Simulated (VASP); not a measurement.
## LiVO2: U from linear response

What U does LiVO2 call for? The start is a computed cell from the Materials Project.

Calculated with VASP 6.6.1; LDA, spin-polarised from a ferromagnetic start (one magnetic atom a cell); plane waves and PAW (V_sv, O, Li_sv), in the first sound run; inputs show where later runs differ.

Report form: the programs' logs are mostly left out.

### 1. The structure

The structure is tetragonal, space group P4/mmm (No. 123). The conventional cell has a = 3.030 Å, b = 3.030 Å, c = 3.918 Å, α = 90.00°, β = 90.00°, γ = 90.00°. V has 6 O at 1.96 to 2.14 Å nearest. Nearest to O lie 2 V at 1.96 Å and 4 Li at 2.14 Å. Nearest to O lie 2 Li at 1.96 Å and 4 V at 2.14 Å. Nearest to Li lie 6 O at 1.96 to 2.14 Å. Farther neighbours and most contacts between anions are not listed.

Coordinates:

```cif
data_structure
_symmetry_space_group_name_H-M 'P4/mmm'
_symmetry_Int_Tables_number 123
_cell_length_a 3.0295
_cell_length_b 3.0295
_cell_length_c 3.9180
_cell_angle_alpha 90.000
_cell_angle_beta 90.000
_cell_angle_gamma 90.000
_cell_volume 35.96
loop_
_atom_site_label
_atom_site_type_symbol
_atom_site_symmetry_multiplicity
_atom_site_Wyckoff_symbol
_atom_site_fract_x
_atom_site_fract_y
_atom_site_fract_z
_atom_site_occupancy
V1 V 1 d 0.50000 0.50000 0.50000 1
O1 O 1 c 0.50000 0.50000 0.00000 1
O2 O 1 b 0.00000 0.00000 0.50000 1
Li1 Li 1 a 0.00000 0.00000 0.00000 1
```

### 2. Ground state

The shifted atom is typed as a species of its own, and density and orbitals are saved as the common start.

Contents of INCAR:

```
SYSTEM = LiVO2
PREC = Accurate
ENCUT = 600
EDIFF = 1E-06
NELM = 150
ISMEAR = 0
SIGMA = 0.05
LREAL = .FALSE.
ALGO = Normal
GGA = CA
NBANDS = 20
ISPIN = 2
MAGMOM = 2 0 0 0
LMAXMIX = 4
LORBIT = 11
LWAVE = .TRUE.
LCHARG = .TRUE.
KPAR = 2
AMIX = 0.2
BMIX = 1E-04
AMIX_MAG = 0.8
BMIX_MAG = 1E-04
```

Contents of POSCAR:

```
LiVO2
1.0
    3.0295250000      0.0000000000      0.0000000000
    0.0000000000      3.0295250000      0.0000000000
    0.0000000000      0.0000000000      3.9179980000
V O Li
1 2 1
Direct
    0.5000000000      0.5000000000      0.5000000000
    0.5000000000      0.5000000000      0.0000000000
    0.0000000000      0.0000000000      0.5000000000
    0.0000000000      0.0000000000      0.0000000000
```

Contents of KPOINTS:

```
Automatic mesh
0
Gamma
5 5 4
0 0 0
```

PAW data sets: V_sv, O and Li_sv (LDA family, release 64).

On the command line:

```
mpirun -np 2 vasp_std
```

Run time: 7.2 s. Hardware: 2 MPI ranks of AMD EPYC 9R45, shared host; peak memory 0.25 GiB.

The cell holds one magnetic atom, so no antiferromagnetic order fits into it. The k-mesh is coarse for a metal. Oxides and halides of V are often magnetic insulators, and a metal at this level, without U or exact exchange, may be an artefact.

This step gave:

* electronic cycles: 16
* electrons: 28
* free energy (TOTEN): -32.18 eV
* energy at zero smearing: -32.18 eV
* Fermi energy: 6.915 eV
* moment of the cell, from the last line of the log: 0.8802 μB
* metallic: yes

Spin moment in the PAW sphere by atom:

| atom | spin moment in the PAW sphere (μB) |
| --- | --- |
| V1 | 0.802 |
| O2 | -0.001 |
| O3 | 0.013 |
| Li4 | 0.000 |

### 3. Shifted potential, frozen density, alpha -0.2

This step: LDA, with a shift of one shell's potential, spin-polarised from a ferromagnetic start (one magnetic atom a cell); plane waves and PAW (V_sv, O, Li_sv) (VASP 6.6.1).

With the density held, the shell's charge shows the bare response.

INCAR: that of step 2 with these lines changed.

```diff
@@ -15,4 +15,4 @@
 LORBIT = 11
-LWAVE = .TRUE.
-LCHARG = .TRUE.
+LWAVE = .FALSE.
+LCHARG = .FALSE.
 KPAR = 2
@@ -22 +22,7 @@
 BMIX_MAG = 1E-04
+LDAU = .TRUE.
+LDAUTYPE = 3
+LDAUL = 2 -1 -1
+LDAUU = -0.2 0 0
+LDAUJ = -0.2 0 0
+ICHARG = 11
```

POSCAR is that of step 2.

KPOINTS is that of step 2.

The WAVECAR or CHGCAR of an earlier step is read.

On the command line:

```
mpirun -np 2 vasp_std
```

It took 2.2 s on 2 MPI ranks; peak memory 0.24 GiB; 3.2 s of CPU time.

Numbers from this step:

- electronic cycles: 3
- free energy (TOTEN): -31.59 eV
- energy at zero smearing: -31.59 eV
- Fermi energy: 7.074 eV

Energy at zero smearing: -31.58857 eV.

### 4. Shifted potential, relaxed density, alpha -0.2

With self-consistency the other electrons screen the shift.

INCAR: that of step 3 with these lines changed.

```diff
@@ -27,2 +27 @@
 LDAUJ = -0.2 0 0
-ICHARG = 11
```

POSCAR is that of step 3.

KPOINTS is that of step 3.

On the command line:

```
mpirun -np 2 vasp_std
```

It took 3.6 s on 2 MPI ranks; peak memory 0.26 GiB; 6.3 s of CPU time.

This step gave:

| Property | Result |
| --- | --- |
| electronic cycles | 7 |
| Fermi energy | 6.997 eV |
| moment of the cell, from the last line of the log | 0.88 μB |

Energy at zero smearing: -31.58556 eV.

The run ends at a pressure of -24.39 GPa.

### 5. Shifted potential, frozen density, alpha -0.1

INCAR: that of step 4 with these lines changed.

```diff
@@ -25,3 +25,4 @@
 LDAUL = 2 -1 -1
-LDAUU = -0.2 0 0
-LDAUJ = -0.2 0 0
+LDAUU = -0.1 0 0
+LDAUJ = -0.1 0 0
+ICHARG = 11
```

POSCAR is that of step 4.

KPOINTS is that of step 4.

The run starts from files that an earlier step left in the folder.

On the command line:

```
mpirun -np 2 vasp_std
```

The job ended after 2 s (2 MPI ranks; peak memory 0.24 GiB).

This step gave:

| Item | Value |
| --- | --- |
| electronic cycles | 3 |
| free energy (TOTEN) | -31.89 eV |
| energy at zero smearing | -31.88 eV |
| Fermi energy | 6.994 eV |
| moment of the cell, from the last line of the log | 0.8802 μB |

Energy at zero smearing: -31.88448 eV.

### 6. Shifted potential, relaxed density, alpha -0.1

INCAR: that of step 5 with these lines changed.

```diff
@@ -27,2 +27 @@
 LDAUJ = -0.1 0 0
-ICHARG = 11
```

POSCAR is that of step 5.

KPOINTS is that of step 5.

On the command line:

```
mpirun -np 2 vasp_std
```

Elapsed: 3 s, on 2 MPI ranks; peak memory 0.25 GiB; 4.9 s of CPU time.

Numbers from this step:

| Property | Result |
| --- | --- |
| electronic cycles | 5 |
| free energy (TOTEN) | -31.88 eV |
| Fermi energy | 6.955 eV |
| moment of the cell, from the last line of the log | 0.88 μB |

Energy at zero smearing: -31.88373 eV.

The run ends at a pressure of -24.63 GPa.

### 7. Shifted potential, frozen density, alpha 0.1

INCAR: that of step 6 with these lines changed.

```diff
@@ -25,3 +25,4 @@
 LDAUL = 2 -1 -1
-LDAUU = -0.1 0 0
-LDAUJ = -0.1 0 0
+LDAUU = 0.1 0 0
+LDAUJ = 0.1 0 0
+ICHARG = 11
```

POSCAR is that of step 6.

KPOINTS is that of step 6.

The WAVECAR or CHGCAR of an earlier step is read.

On the command line:

```
mpirun -np 2 vasp_std
```

It took 2 s on 2 MPI ranks; peak memory 0.24 GiB; 3.1 s of CPU time.

Energy at zero smearing: -32.48436 eV.

### 8. Shifted potential, relaxed density, alpha 0.1

INCAR: that of step 7 with these lines changed.

```diff
@@ -27,2 +27 @@
 LDAUJ = 0.1 0 0
-ICHARG = 11
```

POSCAR is that of step 7.

KPOINTS is that of step 7.

On the command line:

```
mpirun -np 2 vasp_std
```

Run time: 3 s. Hardware: 2 MPI ranks; peak memory 0.26 GiB.

Energy at zero smearing: -32.48354 eV.

The run ends at a pressure of -25.93 GPa.

### 9. Shifted potential, frozen density, alpha 0.2

INCAR: that of step 8 with these lines changed.

```diff
@@ -25,3 +25,4 @@
 LDAUL = 2 -1 -1
-LDAUU = 0.1 0 0
-LDAUJ = 0.1 0 0
+LDAUU = 0.2 0 0
+LDAUJ = 0.2 0 0
+ICHARG = 11
```

POSCAR is that of step 8.

KPOINTS is that of step 8.

The run starts from files that an earlier step left in the folder.

On the command line:

```
mpirun -np 2 vasp_std
```

Run time: 2.2 s. Hardware: 2 MPI ranks; peak memory 0.24 GiB.

Energy at zero smearing: -32.78845 eV.

### 10. Shifted potential, relaxed density, alpha 0.2

INCAR: that of step 9 with these lines changed.

```diff
@@ -27,2 +27 @@
 LDAUJ = 0.2 0 0
-ICHARG = 11
```

POSCAR is that of step 9.

KPOINTS is that of step 9.

On the command line:

```
mpirun -np 2 vasp_std
```

Run time: 3.6 s. Hardware: 2 MPI ranks; peak memory 0.26 GiB; 6.4 s of CPU time.

Energy at zero smearing: -32.78519 eV.

The run ends at a pressure of -26.17 GPa.

### 11. Summary

This step: linear-response U, LDA; plane waves and PAW (VASP 6.6.1).

Derived from the runs above.

Numbers from this step:

- bare response: 0.2700 e/eV
- screened response: 0.1140 e/eV
- U from linear response: 5.068 eV

The electrons in the shell of the shifted atom by potential shift:

| potential shift (eV) | frozen density (e) | relaxed density (e) |
| --- | --- | --- |
| -0.200 | 2.92 | 2.95 |
| -0.100 | 2.94 | 2.96 |
| 0.000 | 2.97 | 2.97 |
| 0.100 | 3.00 | 2.98 |
| 0.200 | 3.02 | 2.99 |

### 12. Summary of results

```json
{
 "U from linear response": "5.07 eV",
 "bare response": "0.270 e/eV",
 "screened response": "0.114 e/eV"
}
```

Linear response gives U = 5.1 eV for the d shell of V. U = 1/χ − 1/χ₀, with χ the screened and χ₀ the bare slope of the shell's charge; in this program a positive shift raises the charge. The charges are printed to three decimals, which adds noise to both slopes. The value belongs to this projector sphere, magnetic state and cell; a small cell changes it, since the images are shifted too. The bare response exceeds the screened one, as it must for a positive U.

[Lines on the potential files, build, host, timing and source positions are cut from VASP's logs without a mark.]

[Logs are printed without paths, hosts, clocks, repeated set-up lines and the standing remarks that a program may print on its own settings, such as how far it seeks lower states.]

[Hosts, paths, dates, database ids (printed as entryN), source tags and the programs' standing remarks are cut or masked in the printed files.]

[Runs that stopped without an error message from VASP are left out.]

[In band tables of VASP the shares of atoms and orbitals are scaled to a sum of 1 inside the atoms' spheres.]
